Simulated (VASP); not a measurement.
# LuSF (R-3m) in VASP: electric field gradients with r2SCAN

Aim: the electric field gradients of LuSF with r2SCAN.

Everything below comes from runs of VASP 6.6.1. Logs are shortened: lines on timing, memory, paths and dates and some standing lists are left out, and cuts for length are marked.

## 1. The cell of the first run

Symmetry: R-3m, No. 166, trigonal system. The conventional cell has a = 3.926 Å, b = 3.926 Å, c = 24.566 Å, α = 90.00°, β = 90.00°, γ = 120.00°. Lu (site symmetry -3m) has 6 S at 2.67 Å within 3.5 Å. Within 3.0 Å of Lu (site symmetry -3m) lie 6 F at 2.27 Å and 2 S at 2.68 Å. Within 3.7 Å of S (site symmetry 3m) lie 4 Lu at 2.67 to 2.68 Å and 6 F at 3.49 to 3.53 Å and 3 S at 3.63 Å. F (site symmetry 3m) has 3 Lu at 2.27 Å and 3 F at 2.27 Å within 3.0 Å.

## 2. Electric field gradients, r2SCAN

POSCAR reads:

```
LuSF
1.0
    1.9628763830      1.1332672081      8.1887762570
   -1.9628763830      1.1332672081      8.1887762570
    0.0000000000     -2.2665344162      8.1887762570
Lu S F
2 2 2
Direct
    0.0000000000      0.0000000000      0.0000000000
    0.5000000000      0.5000000000      0.5000000000
    0.6089420300      0.6089420300      0.6089420300
    0.3910579700      0.3910579700      0.3910579700
    0.8323716000      0.8323716000      0.8323716000
    0.1676284000      0.1676284000      0.1676284000
```

INCAR.step1 reads:

```
SYSTEM = LuSF
ALGO = Normal
EDIFF = 1E-4
ENCUT = 520
GGA = PE
ISMEAR = -1
LASPH = .True.
LCHARG = .False.
LREAL = .False.
LWAVE = .True.
NBANDS = 47
NELM = 100
PREC = Accurate
SIGMA = 0.03
```

INCAR.step2 reads:

```
SYSTEM = LuSF
ALGO = Normal
EDIFF = 1E-8
ENCUT = 520
ISIF = 2
ISMEAR = -1
ISTART = 1
LASPH = .True.
LCHARG = .False.
LEFG = .True.
LMIXTAU = .True.
LREAL = .False.
LWAVE = .False.
METAGGA = R2SCAN
NBANDS = 47
NELM = 100
PREC = Accurate
SIGMA = 0.03
```

KPOINTS reads:

```
k-points
0
Gamma
  7 7 7
  0 0 0
```

Potentials or basis: VASP PAW PBE potentials, release 64 (Lu, S, F).

The run is started by

```
cat potpaw_PBE.64/Lu/POTCAR potpaw_PBE.64/S/POTCAR potpaw_PBE.64/F/POTCAR > POTCAR
cp INCAR.step1 INCAR
mpirun -np 1 vasp_std > vasp.out
cp INCAR.step2 INCAR
mpirun -np 1 vasp_std > vasp.out
```

OUTCAR:

```text
SYSTEM = LuSF
   EDIFF = 1E-8
   ENCUT = 520
   ISIF = 2
   ISMEAR = -1
   ISTART = 1
   LASPH = .True.
   LREAL = .False.
   METAGGA = R2SCAN
   NELM = 100
   PREC = Accurate

 ion  position               nearest neighbor table
   1  0.000  0.000  0.000-   3 2.67   4 2.67   3 2.67   3 2.67   4 2.67   4 2.67
   2  0.500  0.500  0.500-   6 2.27   5 2.27   6 2.27   6 2.27   5 2.27   5 2.27   4 2.68   3 2.68

   3  0.609  0.609  0.609-   1 2.67   1 2.67   1 2.67   2 2.68
   4  0.391  0.391  0.391-   1 2.67   1 2.67   1 2.67   2 2.68
   5  0.832  0.832  0.832-   2 2.27   2 2.27   2 2.27
   6  0.168  0.168  0.168-   2 2.27   2 2.27   2 2.27

  LATTYP: Found a trigonal (rhomboedric) cell.
 ALAT       =     8.4966602172
 COS(alpha) =     0.8932619184

  Lattice vectors:

 A1 = (   1.9628763830,   1.1332672081,   8.1887762570)
 A2 = (  -1.9628763830,   1.1332672081,   8.1887762570)
 A3 = (   0.0000000000,  -2.2665344162,   8.1887762570)

Analysis of symmetry for initial positions (statically):
=====================================================================
 Subroutine PRICEL returns:
 Original cell was already a primitive cell.

 Routine SETGRP: Setting up the symmetry group for a
 trigonal (rhombohedral) supercell.

 Subroutine GETGRP returns: Found 12 space group operations
 (whereof 12 operations were pure point group operations)
 out of a pool of 12 trial point group operations.

The static configuration has the point symmetry D_3d.

Analysis of symmetry for dynamics (positions and initial velocities):
=====================================================================
 Subroutine PRICEL returns:
 Original cell was already a primitive cell.

 Routine SETGRP: Setting up the symmetry group for a
 trigonal (rhombohedral) supercell.

 Subroutine GETGRP returns: Found 12 space group operations
 (whereof 12 operations were pure point group operations)
 out of a pool of 12 trial point group operations.

The dynamic configuration has the point symmetry D_3d.

 Subroutine INISYM returns: Found 12 space group operations
 (whereof 12 operations are pure point group operations),
 and found     1 'primitive' translations

----------------------------------------------------------------------------------------

                                     Primitive cell

  volume of cell :     109.2938

  direct lattice vectors                    reciprocal lattice vectors
     1.962876383  1.133267208  8.188776257     0.254728216  0.147067404  0.040706123
    -1.962876383  1.133267208  8.188776257    -0.254728216  0.147067404  0.040706123
     0.000000000 -2.266534416  8.188776257     0.000000000 -0.294134809  0.040706123

  length of vectors
     8.496660217  8.496660217  8.496660217     0.296938165  0.296938165  0.296938165

  position of ions in fractional coordinates (direct lattice)
     0.000000000  0.000000000  0.000000000
     0.500000000  0.500000000  0.500000000
     0.608942030  0.608942030  0.608942030
     0.391057970  0.391057970  0.391057970
     0.832371600  0.832371600  0.832371600
     0.167628400  0.167628400  0.167628400

  ion indices of the primitive-cell ions
   primitive index   ion index
                 1           1
                 2           2
                 3           3
                 4           4
                 5           5
                 6           6

----------------------------------------------------------------------------------------

 KPOINTS: k-points

[... 56 lines left out ...]
   NGXF,Y,Z  is equivalent  to a cutoff of  25.04, 25.04, 25.04 a.u.
 SYSTEM =  LuSF
   PREC   = accura    normal or accurate (medium, high low for compatibility)
   ISTART =      1    job   : 0-new  1-cont  2-samecut
   ICHARG =      0    charge: 1-file 2-atom 10-const
   ISPIN  =      1    spin polarized calculation?
   LNONCOLLINEAR =      F non collinear calculations
   LSORBIT =      F    spin-orbit coupling
   LASPH  =      T    aspherical Exc in radial PAW
   ENCUT  =  520.0 eV  38.22 Ry    6.18 a.u.  15.80 15.80 15.80*2*pi/ulx,y,z
   NELM   =    100;   NELMIN=  2; NELMDL=  0     # of ELM steps
   EDIFF  = 0.1E-07   stopping-criterion for ELM
   LREAL  =      F    real-space projection
   EDIFFG = 0.1E-06   stopping-criterion for IOM
   NSW    =      0    number of steps for IOM
   IBRION =     -1    ionic relax: 0-MD 1-quasi-New 2-CG
   NFREE  =      0    steps in history (QN), initial steepest desc. (CG)
   ISIF   =      2    stress and relaxation
   ISYM   =      2    0-nonsym 1-usesym 2-fastsym
   POTIM  = 0.5000    time-step for ionic-motion
   TEBEG  =    0.0;   TEEND  =   0.0 temperature during run
   PSTRESS=    0.0 pullay stress
   NELECT =      76.0000    total number of electrons
   NUPDOWN=      -1.0000    fix difference up-down
   EMIN   =  10.00;   EMAX   =-10.00  energy-range for DOS
   EFERMI =   0.00;   METHOD = LEGACY
   ISMEAR =    -1;   SIGMA  =   0.03  broadening in eV -4-tet -1-fermi 0-gaus
   EFERMI_NEDOS =   21; number of points for ismear=-14 and -15
   IALGO  =     38    algorithm
   IMIX   =      4    mixing-type and parameters
     AMIX     =   0.40;   BMIX     =  1.00
     AMIX_MAG =   1.60;   BMIX_MAG =  1.00
  volume/ion in A,a.u.               =      18.22       122.93
  Fermi-wavevector in a.u.,A,eV,Ry     =   1.450377  2.740815 28.621120  2.103593
  Thomas-Fermi vector in A             =   2.567996
   LORBIT       =      0    0 simple, 1 ext, 2 COOP (PROOUT), +10 PAW based schemes
   METAGGA = R2SCAN    functional components
   LHFCALC =     F    Hartree Fock is set to
   AEXX    =    0.0000 exact exchange contribution
   IVDW    =     0    specifies the selected vdW correction
   LEPSILON=     F    determine dielectric tensor
   LRPA    =     F    only Hartree local field effects (RPA)
 non-spin polarized calculation
  energy-cutoff  :      520.00
  volume of cell :      109.29
 maximum number of plane-waves:      2973
   NGX = 31   NGY = 31   NGZ = 31

 number of electron      76.0000005 magnetization

 Free energy of the ion-electron system (eV)
  ---------------------------------------------------
  ext. energy  EPLUGINS =         0.00000000
  ---------------------------------------------------
  free energy    TOTEN  =      -117.63325045 eV

  energy without entropy =     -117.63325045  energy(sigma->0) =     -117.63325045

 E-fermi :   2.5874     XC(G=0): -10.9227

 val. band max:        1.8436735405   @ k =   0.0000   0.0000   0.0000
 cond. band min:       4.7609659669   @ k =   0.4286   0.4286  -0.0000
 fundamental gap:      2.9172924263
 Fermi energy:         2.5873949223

 k-point     1 :       0.0000    0.0000    0.0000
  band No.  band energies     occupation
      1     -54.7006      2.00000
      2     -54.6717      2.00000
      3     -24.8094      2.00000
      4     -24.7546      2.00000
      5     -24.6728      2.00000
      6     -24.6728      2.00000
[... 1189 lines left out ...]
     46       9.4894      0.00000
     47      10.0992      0.00000

 [... further k-points ...]

------------------------ aborting loop because EDIFF is reached ----------------------------------------

  FORCE on cell =-STRESS in cart. coord.  units (eV):
  Direction    XX          YY          ZZ          XY          YZ          ZX
  --------------------------------------------------------------------------------------
  -------------------------------------------------------------------------------------
  Total        2.2353952      2.2353952      0.8729397      0.0000000      0.0000000     -0.0000000
  in kB       32.7694670     32.7694670     12.7967383      0.0000000      0.0000000     -0.0000000
  external PRESSURE =      26.1118907 kB  Pullay stress =       0.0000000 kB

 VOLUME and BASIS-vectors are now :
 -----------------------------------------------------------------------------
  energy-cutoff  :      520.00
  volume of cell :      109.29
      direct lattice vectors                 reciprocal lattice vectors
     1.962876383  1.133267208  8.188776257     0.254728216  0.147067404  0.040706123
    -1.962876383  1.133267208  8.188776257    -0.254728216  0.147067404  0.040706123
     0.000000000 -2.266534416  8.188776257     0.000000000 -0.294134809  0.040706123

 POSITION                                       TOTAL-FORCE (eV/Angst)
 -----------------------------------------------------------------------------------
      0.00000      0.00000      0.00000         0.000000     -0.000000     -0.000000
      0.00000      0.00000     12.28316        -0.000000     -0.000000      0.000000
      0.00000      0.00000     14.95947         0.000000      0.000000     -0.048149
      0.00000      0.00000      9.60686         0.000000     -0.000000      0.048149
      0.00000      0.00000     20.44831         0.000000      0.000000     -0.039047
      0.00000      0.00000      4.11801         0.000000     -0.000000      0.039047
 -----------------------------------------------------------------------------------
    total drift:                                0.000000      0.000000      0.000000

  FREE ENERGIE OF THE ION-ELECTRON SYSTEM (eV)
  ---------------------------------------------------
  free  energy   TOTEN  =      -117.6332504515 eV

  energy  without entropy=     -117.6332504515  energy(sigma->0) =     -117.63325045

 Electric field gradients (V/A^2)
---------------------------------------------------------------------
 ion       V_xx      V_yy      V_zz      V_xy      V_xz      V_yz
---------------------------------------------------------------------
   1     -18.665   -18.665    37.331     0.000     0.000     0.000
   2     -69.682   -69.682   139.363    -0.000     0.000    -0.000
   3      -4.091    -4.091     8.182     0.000    -0.000     0.000
   4      -4.091    -4.091     8.182    -0.000     0.000     0.000
   5       3.297     3.297    -6.594    -0.000     0.000     0.000
   6       3.297     3.297    -6.594    -0.000    -0.000    -0.000
---------------------------------------------------------------------

 Electric field gradients after diagonalization (V/A^2)
 (convention: |V_zz| > |V_xx| > |V_yy|)
----------------------------------------------------------------------
 ion       V_xx      V_yy      V_zz     asymmetry (V_yy - V_xx)/ V_zz
----------------------------------------------------------------------
   1     -18.665   -18.665    37.331       0.000
   2     -69.682   -69.682   139.363       0.000
   3      -4.091    -4.091     8.182       0.000
   4      -4.091    -4.091     8.182       0.000
   5       3.297     3.297    -6.594       0.000
   6       3.297     3.297    -6.594       0.000
----------------------------------------------------------------------

           NMR quadrupolar parameters

 Cq : quadrupolar parameter    Cq=e*Q*V_zz/h
 eta: asymmetry parameters     (V_yy - V_xx)/ V_zz
 Q  : nuclear electric quadrupole moment in mb (millibarn)
----------------------------------------------------------------------
 ion       Cq(MHz)       eta       Q (mb)
----------------------------------------------------------------------
   1       0.090       0.000       1.000
   2       0.337       0.000       1.000
   3       0.020       0.000       1.000
   4       0.020       0.000       1.000
   5      -0.016       0.000       1.000
   6      -0.016       0.000       1.000
----------------------------------------------------------------------
```

Run time: 84 min. Hardware: 1 thread of Intel Xeon Platinum 8488C (Sapphire Rapids), shared host; peak memory 0.76 GiB.

What came out:

```
Free energy                             : -117.6333 eV
Pressure                                : 2.6 GPa
Largest force                           : 0.048 eV/Å
Band gap on the k mesh                  : 2.92 eV (least direct gap 3.79 eV)
Largest electric field gradient by atom : Lu +37.3, +139.4; S +8.2; F -6.6 V/Å²
```

Forces on the atoms (eV/Å):
```
Lu   0.000  0.000  0.000
Lu   0.000  0.000  0.000
S    0.000  0.000 -0.048
S    0.000  0.000  0.048
F    0.000  0.000 -0.039
F    0.000  0.000  0.039
```

Electric field gradients, principal values (V/Å²):
```tsv
atom	least	middle	greatest (by size)
1 Lu	-18.665	-18.665	37.331
2 Lu	-69.682	-69.682	139.363
3 S	-4.091	-4.091	8.182
4 S	-4.091	-4.091	8.182
5 F	3.297	3.297	-6.594
6 F	3.297	3.297	-6.594
```

Caveat: without QUAD_EFG the Cq values of the log hold for a quadrupole moment of 1 mb, not for the nuclei; the PAW data sets were made with another functional, which shifts forces and pressure a little; spin-orbit coupling is left out, which moves the levels of the heavy elements. A k mesh can miss the band edges.
